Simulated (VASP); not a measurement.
CaSi2Rh2: equation of state with PBE

Crystal: CaSi2Rh2.

```
Rh Ca Si
1.0
    -2.04081    2.04081    4.99456
     2.04081   -2.04081    4.99456
     2.04081    2.04081   -4.99456
Rh Ca Si
2 1 2
Direct
  0.25000 0.75000 0.50000
  0.75000 0.25000 0.50000
  0.00000 0.00000 0.00000
  0.37261 0.37261 0.00000
  0.62739 0.62739 0.00000
```

The cell comes from a database or a generator and needn't be the stable form of this composition.

```yaml
Program: VASP 6.6.1
Task: equation of state
Functional: PBE
Potentials_or_basis: VASP PAW PBE potentials, release 64 (Rh_pv, Ca_sv, Si)
Cutoff: 520 eV
k_mesh: 9 × 9 × 9
Occupations: fermi-dirac, width 0.05 eV
Spin: no spin polarisation
Further_INCAR_settings: ALGO = Normal; EDIFF = 1e-07; NBANDS = 32
```

```
Equilibrium volume                        : 16.92 Å³/atom
Bulk modulus at fixed shape and positions : 139 GPa
Pressure derivative of the bulk modulus   : 4.6
```

Energy against volume, from the lowest point:
| volume (Å³/atom) | energy (meV/atom) |
| --- | --- |
| 15.643 | 48.29 |
| 15.976 | 25.39 |
| 16.309 | 10.23 |
| 16.642 | 2.01 |
| 16.974 | 0.00 |
| 17.307 | 3.56 |
| 17.640 | 12.11 |

All runs of the series together: 21 min on 1 thread of Intel(R) Xeon(R) 6975P-C (Granite Rapids) (shared host).

Caveat: the cell was scaled at fixed shape and fractional positions, which overstates the stiffness of a crystal with free parameters, most of all of layers and chains.
